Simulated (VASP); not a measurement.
# NaScTl2F6 (Fm-3m) in VASP: notebook, part 2 of 2

VASP 6.6.1. Earlier steps stand in the parts before.

### 3 Single point, PBEsol

The input, INCAR:

```
SYSTEM = NaScTl2F6
PREC     = Accurate       ! precision mode
ENCUT    = 1130           ! plane-wave cutoff, eV
EDIFF    = 1E-6           ! SCF threshold, eV
ISMEAR   = 0              ! smearing method
SIGMA    = 0.01           ! smearing width, eV
LREAL    = .FALSE.        ! projectors in reciprocal space
LASPH    = .TRUE.         ! aspherical terms in the spheres
NELM     = 120            ! most SCF steps
ALGO     = Normal         ! electronic algorithm
ISIF     = 2              ! what is computed and relaxed
LWAVE    = .FALSE.        ! write WAVECAR
LCHARG   = .FALSE.        ! write CHGCAR
GGA      = PS             ! functional
NBANDS   = 55             ! bands
GGA_COMPAT= .FALSE.
```

The input, KPOINTS:

```
regular mesh
0
G
  4 4 4
  0 0 0
```

The input, POSCAR:

```
NaScTl2F6
1.0
    0.0000000000      4.3757210000      4.3757210000
    4.3757210000      0.0000000000      4.3757210000
    4.3757210000      4.3757210000      0.0000000000
Na Sc Tl F
1 1 2 6
Direct
    0.5000000000      0.5000000000      0.5000000000
    0.0000000000      0.0000000000      0.0000000000
    0.2500000000      0.2500000000      0.2500000000
    0.7500000000      0.7500000000      0.7500000000
    0.7668590000      0.2331410000      0.2331410000
    0.2331410000      0.7668590000      0.7668590000
    0.2331410000      0.7668590000      0.2331410000
    0.7668590000      0.2331410000      0.7668590000
    0.2331410000      0.2331410000      0.7668590000
    0.7668590000      0.7668590000      0.2331410000
```

Potentials or basis: VASP PAW PBE potentials, release 64 (Na_sv, Sc_sv, Tl_d, F).

Run with:

```
$ cat potpaw_PBE.64/Na_sv/POTCAR potpaw_PBE.64/Sc_sv/POTCAR potpaw_PBE.64/Tl_d/POTCAR potpaw_PBE.64/F/POTCAR > POTCAR
$ mpirun -np 1 vasp_std > vasp.out
```

OUTCAR:

```text
SYSTEM = NaScTl2F6
   PREC = Accurate
   ENCUT = 1130
   EDIFF = 1E-6
   ISMEAR = 0
   LREAL = .FALSE.
   LASPH = .TRUE.
   NELM = 120
   ISIF = 2
   GGA = PS

 ion  position               nearest neighbor table
   1  0.500  0.500  0.500-
   2  0.000  0.000  0.000-   5 2.04   6 2.04   7 2.04   8 2.04   9 2.04  10 2.04
   3  0.250  0.250  0.250-
   4  0.750  0.750  0.750-
   5  0.767  0.233  0.233-   2 2.04
   6  0.233  0.767  0.767-   2 2.04
   7  0.233  0.767  0.233-   2 2.04
   8  0.767  0.233  0.767-   2 2.04
   9  0.233  0.233  0.767-   2 2.04
  10  0.767  0.767  0.233-   2 2.04

  LATTYP: Found a face centered cubic cell.
 ALAT       =     8.7514420000

  Lattice vectors:

 A1 = (   0.0000000000,   4.3757210000,   4.3757210000)
 A2 = (   4.3757210000,   0.0000000000,   4.3757210000)
 A3 = (   4.3757210000,   4.3757210000,   0.0000000000)

Analysis of symmetry for initial positions (statically):
=====================================================================
 Subroutine PRICEL returns:
 Original cell was already a primitive cell.

 Routine SETGRP: Setting up the symmetry group for a
 face centered cubic supercell.

 Subroutine GETGRP returns: Found 48 space group operations
 (whereof 48 operations were pure point group operations)
 out of a pool of 48 trial point group operations.

The static configuration has the point symmetry O_h .

Analysis of symmetry for dynamics (positions and initial velocities):
=====================================================================
 Subroutine PRICEL returns:
 Original cell was already a primitive cell.

 Routine SETGRP: Setting up the symmetry group for a
 face centered cubic supercell.

[... 126 lines left out ...]
  Thomas-Fermi vector in A             =   2.450616
   LORBIT       =      0    0 simple, 1 ext, 2 COOP (PROOUT), +10 PAW based schemes
   GGA     = PS    functional components
   LHFCALC =     F    Hartree Fock is set to
   AEXX    =    0.0000 exact exchange contribution
   IVDW    =     0    specifies the selected vdW correction
   LEPSILON=     F    determine dielectric tensor
   LRPA    =     F    only Hartree local field effects (RPA)
 non-spin polarized calculation
 Gauss-broadening in eV      SIGMA  =   0.01
  energy-cutoff  :     1130.00
  volume of cell :      167.56
 maximum number of plane-waves:     14492
 NGX is ok and might be reduce to    70
   NGX = 33   NGY = 33   NGZ = 33

 number of electron      88.0000001 magnetization

 Free energy of the ion-electron system (eV)
  ---------------------------------------------------
  ext. energy  EPLUGINS =         0.00000000
  ---------------------------------------------------
  free energy    TOTEN  =       -53.46404931 eV

  energy without entropy =      -53.46404931  energy(sigma->0) =      -53.46404931

 E-fermi :  -0.0150     XC(G=0):  -9.4689

 val. band max:       -0.1829013876   @ k =   0.5000   0.5000   0.0000
 cond. band min:       4.2441543038   @ k =   0.5000   0.5000   0.0000
 fundamental gap:      4.4270556913
 Fermi energy:        -0.0149610348

 k-point     1 :       0.0000    0.0000    0.0000
  band No.  band energies     occupation
      1     -47.6140      2.00000
      2     -46.7113      2.00000
      3     -25.6727      2.00000
      4     -25.6727      2.00000
      5     -25.6727      2.00000
      6     -20.4825      2.00000
[... 453 lines left out ...]
     54       7.9685      0.00000
     55       8.1056      0.00000

------------------------ aborting loop because EDIFF is reached ----------------------------------------

  FORCE on cell =-STRESS in cart. coord.  units (eV):
  Direction    XX          YY          ZZ          XY          YZ          ZX
  --------------------------------------------------------------------------------------
  -------------------------------------------------------------------------------------
  Total       -2.9855327     -2.9855327     -2.9855327      0.0000000      0.0000000      0.0000000
  in kB      -28.5465445    -28.5465445    -28.5465445      0.0000000      0.0000000      0.0000000
  external PRESSURE =     -28.5465445 kB  Pullay stress =       0.0000000 kB

 VOLUME and BASIS-vectors are now :
 -----------------------------------------------------------------------------
  energy-cutoff  :     1130.00
  volume of cell :      167.56
      direct lattice vectors                 reciprocal lattice vectors
     0.000000000  4.375721000  4.375721000    -0.114266883  0.114266883  0.114266883
     4.375721000  0.000000000  4.375721000     0.114266883 -0.114266883  0.114266883
     4.375721000  4.375721000  0.000000000     0.114266883  0.114266883 -0.114266883

 POSITION                                       TOTAL-FORCE (eV/Angst)
 -----------------------------------------------------------------------------------
      4.37572      4.37572      4.37572         0.000000     -0.000000     -0.000000
      0.00000      0.00000      0.00000         0.000000      0.000000     -0.000000
      2.18786      2.18786      2.18786         0.000000      0.000000     -0.000000
      6.56358      6.56358      6.56358         0.000000      0.000000     -0.000000
      2.04032      4.37572      4.37572        -0.147124      0.000000     -0.000000
      6.71112      4.37572      4.37572         0.147124      0.000000     -0.000000
      4.37572      2.04032      4.37572         0.000000     -0.147124     -0.000000
      4.37572      6.71112      4.37572         0.000000      0.147124     -0.000000
      4.37572      4.37572      2.04032         0.000000      0.000000     -0.147124
      4.37572      4.37572      6.71112         0.000000      0.000000      0.147124
 -----------------------------------------------------------------------------------
    total drift:                               -0.000000     -0.000000      0.000000

  FREE ENERGIE OF THE ION-ELECTRON SYSTEM (eV)
  ---------------------------------------------------
  free  energy   TOTEN  =       -53.4640493064 eV

  energy  without entropy=      -53.4640493064  energy(sigma->0) =      -53.46404931
```

stdout:

```text
POSCAR found type information on POSCAR NaScTlF
 POSCAR found :  4 types and      10 ions
 scaLAPACK will be used
 -----------------------------------------------------------------------------
|                                                                             |
|                                                                             |
|     You enforced a specific xc type in the INCAR file but a different       |
|     I HOPE YOU KNOW WHAT YOU ARE DOING!                                     |
|                                                                             |
 -----------------------------------------------------------------------------

 LDA part: xc-table for (Slater+PW92), standard interpolation
 POSCAR, INCAR and KPOINTS ok, starting setup
 FFT: planning ... GRIDC
 FFT: planning ... GRID_SOFT
 FFT: planning ... GRID
 WAVECAR not read
 entering main loop
```

It took 5 min on 1 thread of Intel Xeon Platinum 8488C (Sapphire Rapids), shared host; peak memory 0.84 GiB.

What came out:

```yaml
Free_energy: -53.4640 eV
Pressure: -2.9 GPa
Largest_force: 0.147 eV/Å
Band_gap_on_the_k_mesh: 4.43 eV
```

Forces in eV/Å, atoms in the order of the input:
```
Na   0.000  0.000  0.000
Sc   0.000  0.000  0.000
Tl   0.000  0.000  0.000
Tl   0.000  0.000  0.000
F   -0.147  0.000  0.000
F    0.147  0.000  0.000
F    0.000 -0.147  0.000
F    0.000  0.147  0.000
F    0.000  0.000 -0.147
F    0.000  0.000  0.147
```

Caveat: the PAW data sets were made with another functional, which shifts forces and pressure a little; spin-orbit coupling is left out, which moves the levels of the heavy elements. A k mesh can miss the band edges.
